# A beginner's notebook: the electronic dielectric constant of cubic BN in VASP

## The task

I don't really know where to begin, with the plane waves or with the k points, and this is my first convergence study. The crystal is BN in its cubic zincblende form, not the familiar layered one, with two atoms in the cell. It has a wide gap and is being studied as a semiconductor for high-power devices. Each point is a VASP density-functional perturbation run in the LDA with PAW potentials, which gives the electronic dielectric constant with the ions held still. I want the mean value within 0.2 of the converged one, as cheaply as possible, because it describes how electrons screen a charged defect. Where the ions can also respond, their share of the screening would have to be added. The LDA makes the gap too small and tends to make this constant too large.

## Plan of the calculations

The cutoff seems to me the foundation of everything, so I'll settle it first, on the smallest k mesh, where the runs should be cheap. I want to see the dielectric constant stop moving in the second decimal at least, even though 0.2 is all that is asked; a firm base can't hurt. After that I'll go through the stopping threshold EDIFF with the same care, since a response calculation sounds delicate to me. The k mesh comes last. BN has a wide gap, so there is no Fermi surface to sample, and I think a small mesh will nearly do. I'll then take the cheapest value of each setting and put them together.

## Try 1: Starting with the cutoff

I'm raising ENCUT from 280 to 650 eV on the 4×4×4 mesh, with EDIFF at its tightest so that it can't disturb anything. My guess is that the constant drifts at first and is steady by about 520 eV.

Fixed here: k mesh 4×4×4; EDIFF 1e-08 eV; PREC Accurate; LREAL .FALSE.

| ENCUT | plane waves | electronic dielectric constant (mean) | iterations | CPU time | host |
| --- | --- | --- | --- | --- | --- |
| 280 eV | 137 | 5.269 | 80 | 4.7 s | A |
| 340 eV | 176 | 5.262 | 79 | 6.9 s | A |
| 400 eV | 228 | 5.255 | 80 | 5.3 s | B |
| 460 eV | 283 | 5.252 | 78 | 7.1 s | A |
| 520 eV | 332 | 5.253 | 79 | 6.3 s | B |
| 650 eV | 464 | 5.252 | 79 | 14 s | A |

Held in all points: SIGMA 0.01 eV; smearing (ISMEAR) Gaussian (0); LASPH .TRUE.; NELM 100; ALGO Normal.

Program: VASP 6.6.1. Hardware: 1 MPI rank on hosts of several kinds (A: AMD EPYC 7R43 (Zen 3); B: AMD EPYC 9R45 (Zen 5)), shared host, where equal work scatters by about 50 % in time. Launched as `mpirun -np 1 vasp_std > vasp.out`.

In the order of the rows, peak memory: 0.07, 0.08, 0.07, 0.08, 0.08, 0.09 GiB. In all rows, irreducible k points: 8; bands: 8.

The constant was steady sooner than I guessed: from 460 eV on it moves by only 0.001. Even 280 eV is just 0.017 above the 650 eV value, less than a tenth of what I'm allowed, while using 137 plane waves instead of 464. I suppose I could stop there, but a foundation that is still moving in the second decimal makes me uneasy. I'm taking 400 eV, which is 0.003 off, and I now think of the basis as finished.

## Try 2: How tight must EDIFF be?

About 80 iterations a run seems a lot, so I'm loosening EDIFF from 1e-08 to 1e-04 eV at my 400 eV. I've gone up to 8×8×8 so that the mesh can't blur such small differences. The loosest value should spoil the second decimal.

Other settings: ENCUT 400 eV; k mesh 8×8×8; PREC Accurate; LREAL .FALSE.

| EDIFF | electronic dielectric constant (mean) | iterations | CPU time | host |
| --- | --- | --- | --- | --- |
| 1e-04 eV | 4.613 | 54 | 24 s | A |
| 1e-05 eV | 4.614 | 61 | 14 s | B |
| 1e-06 eV | 4.614 | 68 | 30 s | A |
| 1e-07 eV | 4.614 | 82 | 18 s | B |
| 1e-08 eV | 4.614 | 85 | 18 s | B |

EDIFF hardly touches the constant: 1e-04 eV gives the same value as 1e-08 eV to within the last digit, with 54 iterations instead of 85. So much for my spoiled second decimal. What startles me is the mesh, which I had only raised as a precaution. Going from 4×4×4 to 8×8×8 at 400 eV lowered the constant by 0.642, over three times my whole tolerance, while I was fussing over thousandths in the cutoff. A wide gap evidently doesn't make a small mesh enough here.

## Try 3: The mesh after all

Now I'm filling in the meshes around 8×8×8, from 5×5×5 to 12×12×12. I'm keeping 400 eV and 1e-08 eV so that the two meshes I already have belong to the same series. I hope the fall is nearly over by 8×8×8.

Held in this round: ENCUT 400 eV; EDIFF 1e-08 eV; PREC Accurate; LREAL .FALSE.

| k mesh | plane waves | irreducible k points | electronic dielectric constant (mean) | iterations | CPU time | host |
| --- | --- | --- | --- | --- | --- | --- |
| 5×5×5 | 226 | 10 | 4.860 | 81 | 6.6 s | B |
| 7×7×7 | 225 | 20 | 4.638 | 85 | 13 s | B |
| 10×10×10 | 228 | 47 | 4.600 | 87 | 61 s | A |
| 12×12×12 | 228 | 72 | 4.599 | 86 | 56 s | B |

In the order of the rows, peak memory: 0.08, 0.08, 0.1, 0.11 GiB.

The fall is indeed nearly over by 8×8×8, with only 0.015 left to 12×12×12. The 5×5×5 mesh is still 0.262 too high and fails, whereas 7×7×7 is 0.040 off and would already do. Still, I like a second decimal that stands still, so I'm adopting 10×10×10 at 400 eV and 1e-08 eV, which gives 4.600, only 0.002 from the densest mesh. I trust it far beyond the 0.2 I need, though I tested the cutoff only on the poor 4×4×4 mesh. It isn't cheap: it has 47 irreducible k points against 20 for 7×7×7, and EDIFF is tighter than it need be. I never put the cheapest values together, as I'd planned.

## The check

Withheld until this point were a reference run, and the rest of a grid of 39 points, of which 15 were used above.

|  | ENCUT | k mesh | plane waves | irreducible k points | electronic dielectric constant (mean) | iterations | CPU time | host |
| --- | --- | --- | --- | --- | --- | --- | --- | --- |
| reference run | 800 eV | 12×12×12 | 624 | 72 | 4.599 | 87 | 2 min | B |
| adopted | 400 eV | 10×10×10 | 228 | 47 | 4.600, +0.001 | 87 | 61 s | A |
| from the grid | 280 eV | 7×7×7 | 138 | 20 | 4.643, +0.044 | 85 | 7.4 s | B |

Alike in these rows: EDIFF 1e-08 eV; PREC Accurate; LREAL .FALSE.

Values are followed by their difference from the reference run. Against it the adopted point is off by less than the tolerance. The last row is a point that stays within the tolerance along with the tighter points around it. 27 of the 39 points lie within the tolerance. The grid point whose settings come closest to the reference's (it has k mesh 10×10×10) differs from it by +0.002. A further 1 point that was run is left out of the grid: settings that had no effect, changed the model, met a known fault of the program or were cut off by the clock. All points used took 4.8 min of CPU time.

## Last entry

My point is only 0.001 from the reference, where 0.2 was allowed, so I paid for accuracy nobody asked for. At 280 eV and 7×7×7 the constant is 0.044 too high, which is still comfortably inside, with 138 plane waves instead of my 228 and 20 irreducible k points instead of 47. I had seen on my very first mesh that 280 eV was enough, and I didn't believe it. What embarrasses me more is that those six cutoff runs agreed so nicely with one another while all of them were about 0.65 too high. They could tell me about the cutoff, but not whether the constant was right. Next time I'd try the k mesh first, and stop once the tolerance is safely met.

## A supervisor's review

Your result holds, and you saw for yourself that the mesh mattered most. The main mistake was the order: six cutoffs were compared on a 4×4×4 mesh that had never been tested. Their agreement showed only that the cutoff mattered little there. A single run on a denser mesh would have exposed the error of about 0.65 at once, so that should have come first.

The belief behind it was that a wide gap makes a small mesh nearly enough. A gap does remove the Fermi surface, but the dielectric constant still sums transitions over the whole zone, and their strength varies with k.

Try 2 changed the mesh and EDIFF together. Luckily, its 1e-08 eV row differs from the earlier 400 eV run only in the mesh, so the drop of 0.642 is clearly the mesh's doing.

You also let the second decimal replace your tolerance of 0.2. That ruled out 280 eV and 7×7×7. EDIFF stayed at 1e-08 eV too, to keep your meshes in one series, although 1e-04 eV had done as well with 54 iterations instead of 85.

You also called the basis finished before you had tested it on a good mesh. I'm therefore looking at the other cutoffs from 280 to 650 eV at 10×10×10, and expect them to differ by no more than about 0.02.

Fixed here: k mesh 10×10×10; EDIFF 1e-08 eV; PREC Accurate; LREAL .FALSE.

| ENCUT | plane waves | electronic dielectric constant (mean) | iterations | CPU time | host |
| --- | --- | --- | --- | --- | --- |
| 280 eV | 138 | 4.606 | 86 | 18 s | B |
| 340 eV | 176 | 4.607 | 87 | 20 s | B |
| 460 eV | 283 | 4.601 | 86 | 77 s | A |
| 520 eV | 332 | 4.602 | 86 | 46 s | B |
| 650 eV | 464 | 4.601 | 84 | 74 s | B |

In the order of the rows, peak memory: 0.08, 0.09, 0.1, 0.11, 0.13 GiB.

The cutoff matters as little on the good mesh as it did on the poor one: at 10×10×10, all values from 280 to 650 eV lie within 0.006 of the 650 eV one. So your choice of cutoff was sound, though the first round alone couldn't show that. The mesh decides: at 280 eV, 5×5×5 is 0.277 too high and fails, while 7×7×7 is only 0.044 too high. Presumably the coarse meshes give too much weight to regions of the zone where the transitions are strong.

For this constant, with this cell and these potentials, use 280 eV and 7×7×7, with PREC Accurate and LREAL off. Nothing else was tested at that cutoff, so don't carry it over to energies, forces, stresses or the defect calculation itself. EDIFF at 1e-08 eV is the tested choice there; 1e-04 eV should also do, judging by your second round, but that combination hasn't been run.

The lesson is to find the setting that moves the answer most, settle it first, and let the tolerance tell you when to stop.
